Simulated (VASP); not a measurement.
# V4GeS8: magnetic orders

Aim: compare collinear orders of V4GeS8. The start is a computed cell from the Materials Project.

Program: VASP 6.6.1. Level of theory: PBE, DFT+U (V d 3.2 eV), spin-polarised, from parallel moments; plane waves and PAW (V_sv, Ge_d, S), in the first sound run; inputs show where later runs differ. Results are calculated unless marked as measured.

### Step 1. The starting structure

The structure is orthorhombic, space group Imm2 (No. 44). Conventional cell: a = 6.812 Å, b = 6.946 Å, c = 9.634 Å, α = 90.00°, β = 90.00°, γ = 90.00°. Nearest to V lie 6 S at 2.27 to 2.57 Å. Nearest to V lie 6 S at 2.26 to 2.62 Å and 1 V at 2.65 Å. Nearest to Ge lie 4 S at 2.29 Å. Nearest to S lie 3 V at 2.27 to 2.29 Å. Nearest to S lie 1 Ge at 2.29 Å and 3 V at 2.57 Å. Nearest to S lie 3 V at 2.26 to 2.29 Å. Farther neighbours and most contacts between anions are not listed.

### Step 2. Magnetic order, start order ferro

Each run starts from other signs of the moments at the same geometry and cutoff; gentle mixing helps it keep them. Any wave vector in a name is a fraction of the reciprocal vectors of the first cell as typed.

Input file INCAR:

```
SYSTEM = V4GeS8
PREC = Normal
ENCUT = 380
EDIFF = 1E-06
NELM = 150
ISMEAR = -1
SIGMA = 0.1
LREAL = .FALSE.
ALGO = Normal
GGA = PE
NBANDS = 73
ISPIN = 2
MAGMOM = 2 2 2 2 0 0 0 0 0 0 0 0 0
LDAU = .TRUE.
LDAUTYPE = 2
LDAUL = 2 -1 -1
LDAUU = 3.2 0 0
LDAUJ = 0 0 0
LDAUPRINT = 1
LASPH = .TRUE.
LMAXMIX = 4
LORBIT = 11
LWAVE = .FALSE.
LCHARG = .TRUE.
KPAR = 4
AMIX = 0.2
BMIX = 1E-04
AMIX_MAG = 0.8
BMIX_MAG = 1E-04
```

Input file POSCAR:

```
V4GeS8
1.0
   -3.4060540000      3.4727610000      4.8171830000
    3.4060540000     -3.4727610000      4.8171830000
    3.4060540000      3.4727610000     -4.8171830000
V Ge S
4 1 8
Direct
    0.3946100000      0.6035370000      0.7910730000
    0.8124640000      0.6035370000      0.2089270000
    0.3950290000      0.2006040000      0.8055750000
    0.3950290000      0.5894540000      0.1944250000
    0.9943470000      0.9943470000      0.0000000000
    0.6286950000      0.3750640000      0.7463690000
    0.6286950000      0.8823260000      0.2536310000
    0.1343830000      0.8628350000      0.7284520000
    0.1343830000      0.4059310000      0.2715480000
    0.1079480000      0.3690370000      0.7389110000
    0.6301260000      0.3690370000      0.2610890000
    0.5880270000      0.8630960000      0.7249310000
    0.1381650000      0.8630960000      0.2750690000
```

Input file KPOINTS:

```
Automatic mesh
0
Gamma
6 6 6
0 0 0
```

PAW data sets: V_sv, Ge_d and S (PBE family, release 64).

Launch:

```bash
$ mpirun -np 4 vasp_std
```

What it wrote:

```text
[banner, memory and clock lines left out]
running    4 mpi-ranks, on    1 nodes
 distrk:  each k-point on    1 cores,    4 groups
 distr:  one band on    1 cores,    1 groups

 POSCAR found type information on POSCAR V GeS
 POSCAR found :  3 types and      13 ions
 LDA part: xc-table for (Slater+PW92), standard interpolation
 POSCAR, INCAR and KPOINTS ok, starting setup
 FFT: planning ... GRIDC
 FFT: planning ... GRID_SOFT
 FFT: planning ... GRID
 WAVECAR not read
 entering main loop
       N       E                     dE             d eps       ncg     rms          rms(c)
DAV:   1     0.129468679967E+04    0.12947E+04   -0.49849E+04 18824   0.177E+03
DAV:   2     0.944404794110E+02   -0.12002E+04   -0.11414E+04 14121   0.576E+02
DAV:   3    -0.708459714542E+02   -0.16529E+03   -0.15835E+03 16813   0.156E+02
DAV:   4    -0.819063003885E+02   -0.11060E+02   -0.10840E+02 16415   0.445E+01
DAV:   5    -0.823096052772E+02   -0.40330E+00   -0.40116E+00 17159   0.860E+00    0.474E+01
DAV:   6    -0.735314322795E+02    0.87782E+01   -0.46060E+01 17208   0.307E+01    0.231E+01
DAV:   7    -0.722982934985E+02    0.12331E+01   -0.58637E+00 16624   0.131E+01    0.190E+01
DAV:   8    -0.723391783391E+02   -0.40885E-01   -0.63179E+00 16171   0.119E+01    0.111E+01
DAV:   9    -0.722088177725E+02    0.13036E+00   -0.22847E+00 16949   0.756E+00    0.806E+00
DAV:  10    -0.721498078060E+02    0.59010E-01   -0.36913E-01 17093   0.366E+00    0.541E+00
DAV:  11    -0.721813284696E+02   -0.31521E-01   -0.27993E-01 17503   0.241E+00    0.146E+00
DAV:  12    -0.721864904620E+02   -0.51620E-02   -0.72190E-02 15600   0.129E+00    0.113E+00
DAV:  13    -0.722039640281E+02   -0.17474E-01   -0.40592E-02 16079   0.674E-01    0.753E-01
DAV:  14    -0.722119580934E+02   -0.79941E-02   -0.93795E-03 16612   0.335E-01    0.755E-01
DAV:  15    -0.722144351838E+02   -0.24771E-02   -0.13426E-03 16209   0.127E-01    0.755E-01
DAV:  16    -0.722184392248E+02   -0.40040E-02   -0.15760E-03 16672   0.123E-01    0.766E-01
DAV:  17    -0.722012999542E+02    0.17139E-01   -0.20802E-02 15915   0.478E-01    0.706E-01
DAV:  18    -0.721899299721E+02    0.11370E-01   -0.40115E-02 16351   0.619E-01    0.614E-01
DAV:  19    -0.721956680818E+02   -0.57381E-02   -0.20024E-02 16234   0.487E-01    0.495E-01
DAV:  20    -0.722068288928E+02   -0.11161E-01   -0.43919E-02 16532   0.775E-01    0.347E-01
DAV:  21    -0.722053631542E+02    0.14657E-02   -0.24318E-02 16883   0.560E-01    0.286E-01
DAV:  22    -0.722078136842E+02   -0.24505E-02   -0.43710E-03 16455   0.285E-01    0.239E-01
DAV:  23    -0.722086966299E+02   -0.88295E-03   -0.61173E-03 16249   0.266E-01    0.225E-01
DAV:  24    -0.722087737708E+02   -0.77141E-04   -0.38628E-03 16354   0.233E-01    0.127E-01
DAV:  25    -0.722087208199E+02    0.52951E-04   -0.36974E-03 16499   0.172E-01    0.601E-02
DAV:  26    -0.722090288782E+02   -0.30806E-03   -0.39671E-04 15249   0.990E-02    0.682E-02
DAV:  27    -0.722090638680E+02   -0.34990E-04   -0.39079E-04 17180   0.604E-02    0.452E-02
DAV:  28    -0.722090974276E+02   -0.33560E-04   -0.11963E-04 16441   0.325E-02    0.306E-02
DAV:  29    -0.722091086925E+02   -0.11265E-04   -0.49837E-05 16031   0.221E-02    0.162E-02
DAV:  30    -0.722091122758E+02   -0.35833E-05   -0.13975E-05 14409   0.132E-02    0.116E-02
DAV:  31    -0.722091128022E+02   -0.52646E-06   -0.14509E-05 13356   0.122E-02    0.516E-03
DAV:  32    -0.722091134901E+02   -0.68791E-06   -0.17224E-06  9774   0.596E-03
   1 F= -.72209113E+02 E0= -.72135969E+02  d E =-.146289E+00  mag=     5.1690
```

The job ended after 7.5 min (4 MPI ranks of AMD EPYC 7R43, shared host; peak memory 2.8 GiB).

Lines that name or quote the potential files are left out of all logs, and their timing lines are given in words.

Parts of OUTCAR (step 2):

```text
ion  position               nearest neighbor table
   1  0.395  0.604  0.791-   6 2.27   7 2.27  10 2.29  12 2.54   8 2.57   9 2.57   3 2.81   4 2.81
                             2 2.90
   2  0.812  0.604  0.209-   7 2.27   6 2.27  11 2.29  13 2.54   8 2.57   9 2.57   4 2.81   3 2.81
                             1 2.90
   3  0.395  0.201  0.806-  10 2.26  11 2.26   6 2.29   8 2.57  12 2.62  13 2.62   4 2.65   2 2.81
                             1 2.81
   4  0.395  0.589  0.194-  11 2.26  10 2.26   7 2.29   9 2.57  12 2.62  13 2.62   3 2.65   2 2.81
                             1 2.81
   5  0.994  0.994  0.000-   8 2.29   9 2.29  12 2.29  13 2.29
   6  0.629  0.375  0.746-   1 2.27   2 2.27   3 2.29
   7  0.629  0.882  0.254-   2 2.27   1 2.27   4 2.29
   8  0.134  0.863  0.728-   5 2.29   3 2.57   1 2.57   2 2.57
   9  0.134  0.406  0.272-   5 2.29   4 2.57   1 2.57   2 2.57
  10  0.108  0.369  0.739-   3 2.26   4 2.26   1 2.29
  11  0.630  0.369  0.261-   4 2.26   3 2.26   2 2.29
  12  0.588  0.863  0.725-   5 2.29   1 2.54   3 2.62   4 2.62
  13  0.138  0.863  0.275-   5 2.29   2 2.54   4 2.62   3 2.62

  LATTYP: Found a body centered orthorhombic cell.
 ALAT       =     6.8121080000
 B/A-ratio  =     1.0195848334
 C/A-ratio  =     1.4143002430

 Subroutine GETGRP returns: Found  4 space group operations
 (whereof  4 operations were pure point group operations)

The static configuration has the point symmetry C_2v.

 Found     46 irreducible k-points:

   k-points           NKPTS =     46   k-points in BZ     NKDIM =     46   number of bands    NBANDS=     73

   dimension x,y,z NGX =    36 NGY =   36 NGZ =   36
   dimension x,y,z NGXF=    72 NGYF=   72 NGZF=   72

   ENCUT  =  380.0 eV  27.93 Ry    5.28 a.u.  10.88 10.88 10.88*2*pi/ulx,y,z

   NELECT =     114.0000    total number of electrons

 k-points in reciprocal lattice and weights: Automatic mesh
   0.00000000  0.00000000  0.00000000       0.005
   0.16666667  0.00000000  0.00000000       0.019
   0.33333333 -0.00000000  0.00000000       0.019
   0.50000000  0.00000000 -0.00000000       0.009
  -0.00000000  0.16666667  0.00000000       0.019
   0.16666667  0.16666667  0.00000000       0.037
   0.33333333  0.16666667 -0.00000000       0.037
   0.50000000  0.16666667  0.00000000       0.037
  -0.33333333  0.16666667 -0.00000000       0.037
[...]
-0.33333333 -0.33333333  0.33333333       0.009
   0.50000000  0.50000000  0.50000000       0.005

atom =   1  type =  1  l = 2

 onsite density matrix

spin component  1

  0.2741  0.0000  0.0000  0.0521  0.0000
  0.0000  0.6371  0.0206  0.0000  0.0269
  0.0000  0.0206  0.2877 -0.0000 -0.0224
  0.0521  0.0000 -0.0000  0.5712 -0.0000
  0.0000  0.0269 -0.0224 -0.0000  0.6675

spin component  2

  0.2054  0.0000  0.0000  0.0047 -0.0000
  0.0000  0.0971  0.0005  0.0000  0.0135
  0.0000  0.0005  0.2034 -0.0000 -0.0065
  0.0047  0.0000 -0.0000  0.0581  0.0000
 -0.0000  0.0135 -0.0065  0.0000  0.0698

 occupancies and eigenvectors

  o =  0.0579  v =  0.0000  0.0000  0.0000  0.0000  0.0000 -0.0318  0.0000 -0.0000  0.9995 -0.0000      0.0000  0.0000  0.0000  0.0000  0.0000  0.0000  0.0000  0.0000  0.0000  0.0000
  o =  0.0639  v =  0.0000  0.0000  0.0000  0.0000  0.0000  0.0000  0.3778 -0.0442 -0.0000 -0.9248      0.0000  0.0000  0.0000  0.0000  0.0000  0.0000  0.0000  0.0000  0.0000  0.0000
  o =  0.1027  v =  0.0000  0.0000  0.0000  0.0000  0.0000 -0.0000 -0.9259 -0.0193  0.0000 -0.3773      0.0000  0.0000  0.0000  0.0000  0.0000  0.0000  0.0000  0.0000  0.0000  0.0000
  o =  0.2038  v =  0.0000  0.0000  0.0000  0.0000  0.0000  0.0000  0.0012 -0.9988  0.0000  0.0482      0.0000  0.0000  0.0000  0.0000  0.0000  0.0000  0.0000  0.0000  0.0000  0.0000
  o =  0.2055  v =  0.0000  0.0000  0.0000  0.0000  0.0000 -0.9995 -0.0000 -0.0000 -0.0318  0.0000      0.0000  0.0000  0.0000  0.0000  0.0000  0.0000  0.0000  0.0000  0.0000  0.0000
  o =  0.2653  v = -0.9858  0.0000  0.0000  0.1678  0.0000  0.0000  0.0000  0.0000  0.0000  0.0000      0.0000  0.0000  0.0000  0.0000  0.0000  0.0000  0.0000  0.0000  0.0000  0.0000
  o =  0.2850  v =  0.0000 -0.0631  0.9960 -0.0000  0.0627  0.0000  0.0000  0.0000  0.0000  0.0000      0.0000  0.0000  0.0000  0.0000  0.0000  0.0000  0.0000  0.0000  0.0000  0.0000
  o =  0.5800  v = -0.1678  0.0000 -0.0000 -0.9858 -0.0000  0.0000  0.0000  0.0000  0.0000  0.0000      0.0000  0.0000  0.0000  0.0000  0.0000  0.0000  0.0000  0.0000  0.0000  0.0000
  o =  0.6239  v =  0.0000 -0.8670 -0.0858  0.0000  0.4909  0.0000  0.0000  0.0000  0.0000  0.0000      0.0000  0.0000  0.0000  0.0000  0.0000  0.0000  0.0000  0.0000  0.0000  0.0000
  o =  0.6834  v =  0.0000  0.4944 -0.0234  0.0000  0.8689  0.0000  0.0000  0.0000  0.0000  0.0000      0.0000  0.0000  0.0000  0.0000  0.0000  0.0000  0.0000  0.0000  0.0000  0.0000

atom =   2  type =  1  l = 2

 onsite density matrix

spin component  1

  0.2741  0.0000  0.0000 -0.0521  0.0000
  0.0000  0.6371 -0.0206  0.0000 -0.0269
  0.0000 -0.0206  0.2877 -0.0000 -0.0224
 -0.0521  0.0000 -0.0000  0.5712 -0.0000
  0.0000 -0.0269 -0.0224 -0.0000  0.6675

spin component  2

  0.2054 -0.0000  0.0000 -0.0047 -0.0000
 -0.0000  0.0971 -0.0005  0.0000 -0.0135
  0.0000 -0.0005  0.2034 -0.0000 -0.0065
 -0.0047  0.0000 -0.0000  0.0581  0.0000
 -0.0000 -0.0135 -0.0065  0.0000  0.0698

 occupancies and eigenvectors

  o =  0.0579  v =  0.0000  0.0000  0.0000  0.0000  0.0000  0.0318  0.0000  0.0000  0.9995  0.0000      0.0000  0.0000  0.0000  0.0000  0.0000  0.0000  0.0000  0.0000  0.0000  0.0000
  o =  0.0639  v =  0.0000  0.0000  0.0000  0.0000  0.0000 -0.0000  0.3778  0.0442 -0.0000  0.9248      0.0000  0.0000  0.0000  0.0000  0.0000  0.0000  0.0000  0.0000  0.0000  0.0000
  o =  0.1027  v =  0.0000  0.0000  0.0000  0.0000  0.0000 -0.0000  0.9259 -0.0193 -0.0000 -0.3773      0.0000  0.0000  0.0000  0.0000  0.0000  0.0000  0.0000  0.0000  0.0000  0.0000
  o =  0.2038  v =  0.0000  0.0000  0.0000  0.0000  0.0000  0.0000 -0.0012 -0.9988 -0.0000  0.0482      0.0000  0.0000  0.0000  0.0000  0.0000  0.0000  0.0000  0.0000  0.0000  0.0000
  o =  0.2055  v =  0.0000  0.0000  0.0000  0.0000  0.0000 -0.9995 -0.0000 -0.0000  0.0318  0.0000      0.0000  0.0000  0.0000  0.0000  0.0000  0.0000  0.0000  0.0000  0.0000  0.0000
  o =  0.2653  v =  0.9858  0.0000  0.0000  0.1678  0.0000  0.0000  0.0000  0.0000  0.0000  0.0000      0.0000  0.0000  0.0000  0.0000  0.0000  0.0000  0.0000  0.0000  0.0000  0.0000
  o =  0.2850  v = -0.0000  0.0631  0.9960  0.0000  0.0627  0.0000  0.0000  0.0000  0.0000  0.0000      0.0000  0.0000  0.0000  0.0000  0.0000  0.0000  0.0000  0.0000  0.0000  0.0000
[...]
o =  0.2260  v = -0.9070  0.4211 -0.0000  0.0000 -0.0000  0.0000  0.0000  0.0000  0.0000  0.0000      0.0000  0.0000  0.0000  0.0000  0.0000  0.0000  0.0000  0.0000  0.0000  0.0000
  o =  0.2379  v =  0.0000  0.0000  0.0000  0.0000  0.0000  0.0000  0.0000  0.9946  0.0871 -0.0560      0.0000  0.0000  0.0000  0.0000  0.0000  0.0000  0.0000  0.0000  0.0000  0.0000
  o =  0.2611  v =  0.0000  0.0000  0.9514 -0.2157 -0.2200  0.0000  0.0000  0.0000  0.0000  0.0000      0.0000  0.0000  0.0000  0.0000  0.0000  0.0000  0.0000  0.0000  0.0000  0.0000
  o =  0.4119  v =  0.0000  0.0000  0.0000  0.0000  0.0000  0.0000  0.0000 -0.0726  0.2009 -0.9769      0.0000  0.0000  0.0000  0.0000  0.0000  0.0000  0.0000  0.0000  0.0000  0.0000
  o =  0.4187  v = -0.4211 -0.9070  0.0000 -0.0000  0.0000  0.0000  0.0000  0.0000  0.0000  0.0000      0.0000  0.0000  0.0000  0.0000  0.0000  0.0000  0.0000  0.0000  0.0000  0.0000
  o =  0.4677  v =  0.0000 -0.0000  0.3073  0.6125  0.7283  0.0000  0.0000  0.0000  0.0000  0.0000      0.0000  0.0000  0.0000  0.0000  0.0000  0.0000  0.0000  0.0000  0.0000  0.0000
  o =  0.6049  v =  0.0000  0.0000 -0.0223 -0.7605  0.6490  0.0000  0.0000  0.0000  0.0000  0.0000      0.0000  0.0000  0.0000  0.0000  0.0000  0.0000  0.0000  0.0000  0.0000  0.0000

 average (electrostatic) potential at core
       1 -74.1045       2 -74.1045       3 -74.5207       4 -74.5207       5 -73.5671
       6 -84.9460       7 -84.9460       8 -85.3142       9 -85.3142      10 -84.9434
      11 -84.9434      12 -85.2936      13 -85.2936

 E-fermi :   7.0008

 spin component 1
 k-point     1 :       0.0000    0.0000    0.0000
  band No.  band energies     occupation
    ...
     56       5.2758      1.00000
     57       5.6185      1.00000
     58       5.7975      0.99999
     59       5.8062      0.99999
     60       6.6252      0.97716
     61       7.0440      0.39372
     62       7.5691      0.00339
     63       7.5905      0.00274
     64       7.7278      0.00070
     65       7.7783      0.00042
    ...

 k-point     2 :       0.1667    0.0000    0.0000
  band No.  band energies     occupation
    ...
     56       5.2708      1.00000
     57       5.6508      1.00000
     58       5.8582      0.99999
     59       5.8599      0.99999
     60       6.7834      0.89789
     61       7.1317      0.21263
     62       7.5169      0.00570
     63       7.6268      0.00191
     64       7.7778      0.00042
     65       7.8358      0.00024
    ...

 k-point     3 :       0.3333   -0.0000    0.0000
  band No.  band energies     occupation
    ...
     56       5.3454      1.00000
     57       5.6534      1.00000
     58       5.9092      0.99998
     59       5.9101      0.99998
     60       6.8396      0.83372
     61       7.2943      0.05045
     62       7.4962      0.00701
     63       7.6848      0.00107
     64       7.8507      0.00020
     65       8.1783      0.00001
    ...

 k-point     4 :       0.5000    0.0000   -0.0000
  band No.  band energies     occupation
    ...
     56       5.3669      1.00000
     57       5.6322      1.00000
     58       5.9196      0.99998
     59       5.9225      0.99998
     60       6.8494      0.81972
     61       7.3316      0.03531
     62       7.5127      0.00595
     63       7.7187      0.00076
     64       7.8509      0.00020
     65       8.2251      0.00000
    ...

 k-point     5 :      -0.0000    0.1667    0.0000
  band No.  band energies     occupation
    ...
     56       5.2529      1.00000
     57       5.6669      1.00000
     58       5.8058      0.99999
     59       5.8880      0.99999
     60       6.8171      0.86258
     61       7.0408      0.40144
     62       7.5511      0.00406
     63       7.5877      0.00282
     64       7.7881      0.00038
     65       7.8202      0.00028
    ...

 k-point     6 :       0.1667    0.1667    0.0000
  band No.  band energies     occupation
    ...
     56       5.3290      1.00000
     57       5.6730      1.00000
     58       5.8492      0.99999
     59       5.9329      0.99998
     60       6.9547      0.61339
     61       7.1255      0.22323
     62       7.5405      0.00451
     63       7.6208      0.00203
     64       7.8596      0.00019
     65       7.9879      0.00005
    ...

  Total        9.7524370      8.8700370      7.3635059      0.0000000      0.0000000      0.0000000
  in kB       68.5557952     62.3528706     51.7625497      0.0000000      0.0000000      0.0000000
  external PRESSURE =      60.8904052 kB  Pullay stress =       0.0000000 kB

  energy-cutoff  :      380.00
  volume of cell :      227.92
      direct lattice vectors                 reciprocal lattice vectors
    -3.406054000  3.472761000  4.817183000     0.000000000  0.143977659  0.103795102
     3.406054000 -3.472761000  4.817183000     0.146797438  0.000000000  0.103795102
     3.406054000  3.472761000 -4.817183000     0.146797438  0.143977659  0.000000000

 POSITION                                       TOTAL-FORCE (eV/Angst)
 -----------------------------------------------------------------------------------
      3.40605      2.02165      0.99751         0.000000     -1.948299      0.962087
      0.00000      1.45111      5.81470        -0.000000      1.948299      0.962087
      2.08161      3.47276     -1.01133        -1.559958     -0.000000     -0.647550
      1.32444     -0.00000      3.80585         1.559958     -0.000000     -0.647550
      0.00000      0.00000      9.57990         0.000000     -0.000000      0.041414
      1.67829      3.47276      1.23989        -1.192823     -0.000000      0.132838
      1.72776      0.00000      6.05708         1.192823     -0.000000      0.132838
      4.96229      0.00000      1.29470         0.180054     -0.000000      0.005537
      1.84981      0.00000      1.29470        -0.180054     -0.000000      0.005537
      3.40605      1.65936     -1.26175        -0.000000     -0.477840     -0.579927
     -0.00000      1.81340      3.55544         0.000000      0.477840     -0.579927
      3.40605      1.56226      3.49820         0.000000     -0.069509      0.106308
      3.40605     -1.56226      3.49820         0.000000      0.069509      0.106308
 -----------------------------------------------------------------------------------
    total drift:                               -0.000015      0.000009      0.001563

  FREE ENERGIE OF THE ION-ELECTRON SYSTEM (eV)
  ---------------------------------------------------
  free  energy   TOTEN  =       -72.2091134901 eV

  energy  without entropy=      -72.0628243357  energy(sigma->0) =      -72.13596891

 total charge
# of ion       s       p       d       tot
------------------------------------------
    1        2.248   6.234   3.042  11.524
    2        2.248   6.234   3.042  11.524
    3        2.255   6.237   3.030  11.522
    4        2.255   6.237   3.030  11.522
    5        1.120   1.101  10.110  12.331
    6        1.361   2.414   0.000   3.774
    7        1.361   2.414   0.000   3.774
    8        1.341   2.384   0.000   3.725
    9        1.341   2.384   0.000   3.725
   10        1.362   2.401   0.000   3.763
   11        1.362   2.401   0.000   3.763
   12        1.342   2.370   0.000   3.712
   13        1.342   2.370   0.000   3.712
--------------------------------------------------
tot         20.938  45.181  22.255  88.374

 magnetization (x)
# of ion       s       p       d       tot
------------------------------------------
    1        0.019   0.018   1.795   1.832
    2        0.019   0.018   1.795   1.832
    3        0.008   0.008   0.892   0.908
    4        0.008   0.008   0.892   0.908
    5        0.003   0.022  -0.002   0.023
    6       -0.005  -0.123   0.000  -0.128
    7       -0.005  -0.123   0.000  -0.128
    8       -0.002  -0.054   0.000  -0.057
    9       -0.002  -0.054   0.000  -0.057
   10       -0.004  -0.113   0.000  -0.117
   11       -0.004  -0.113   0.000  -0.117
   12       -0.003  -0.049   0.000  -0.051
   13       -0.003  -0.049   0.000  -0.051
--------------------------------------------------
tot          0.028  -0.604   5.372   4.796

[... 6 further parts left out ...]
```

The magnetic state follows from one typed start and may not be the lowest.

This step gave:

- electronic cycles: 32
- electrons: 114
- free energy (TOTEN): -72.2091 eV
- energy at zero smearing: -72.1360 eV
- Fermi energy: 7.001 eV
- moment of the cell, from the last line of the log: 5.169 μB
- metallic: yes

Spin moment in the PAW sphere by atom:

| atom | spin moment in the PAW sphere (μB) |
| --- | --- |
| V1 | 1.83 |
| V2 | 1.83 |
| V3 | 0.91 |
| V4 | 0.91 |
| Ge5 | 0.02 |
| S6 | -0.13 |
| S7 | -0.13 |
| S8 | -0.06 |
| S9 | -0.06 |
| S10 | -0.12 |
| S11 | -0.12 |
| S12 | -0.05 |
| S13 | -0.05 |

(Continued in part 2 of 3.)

[Lines on the potential files, build, host, timing and source positions are cut from VASP's logs without a mark.]

[Logs are printed without paths, hosts, clocks, repeated set-up lines and the standing remarks that a program may print on its own settings, such as how far it seeks lower states.]

[Hosts, paths, dates, database ids (printed as entryN), source tags and the programs' standing remarks are cut or masked in the printed files.]

[Runs that stopped without an error message from VASP are left out.]

[In band tables of VASP the shares of atoms and orbitals are scaled to a sum of 1 inside the atoms' spheres.]
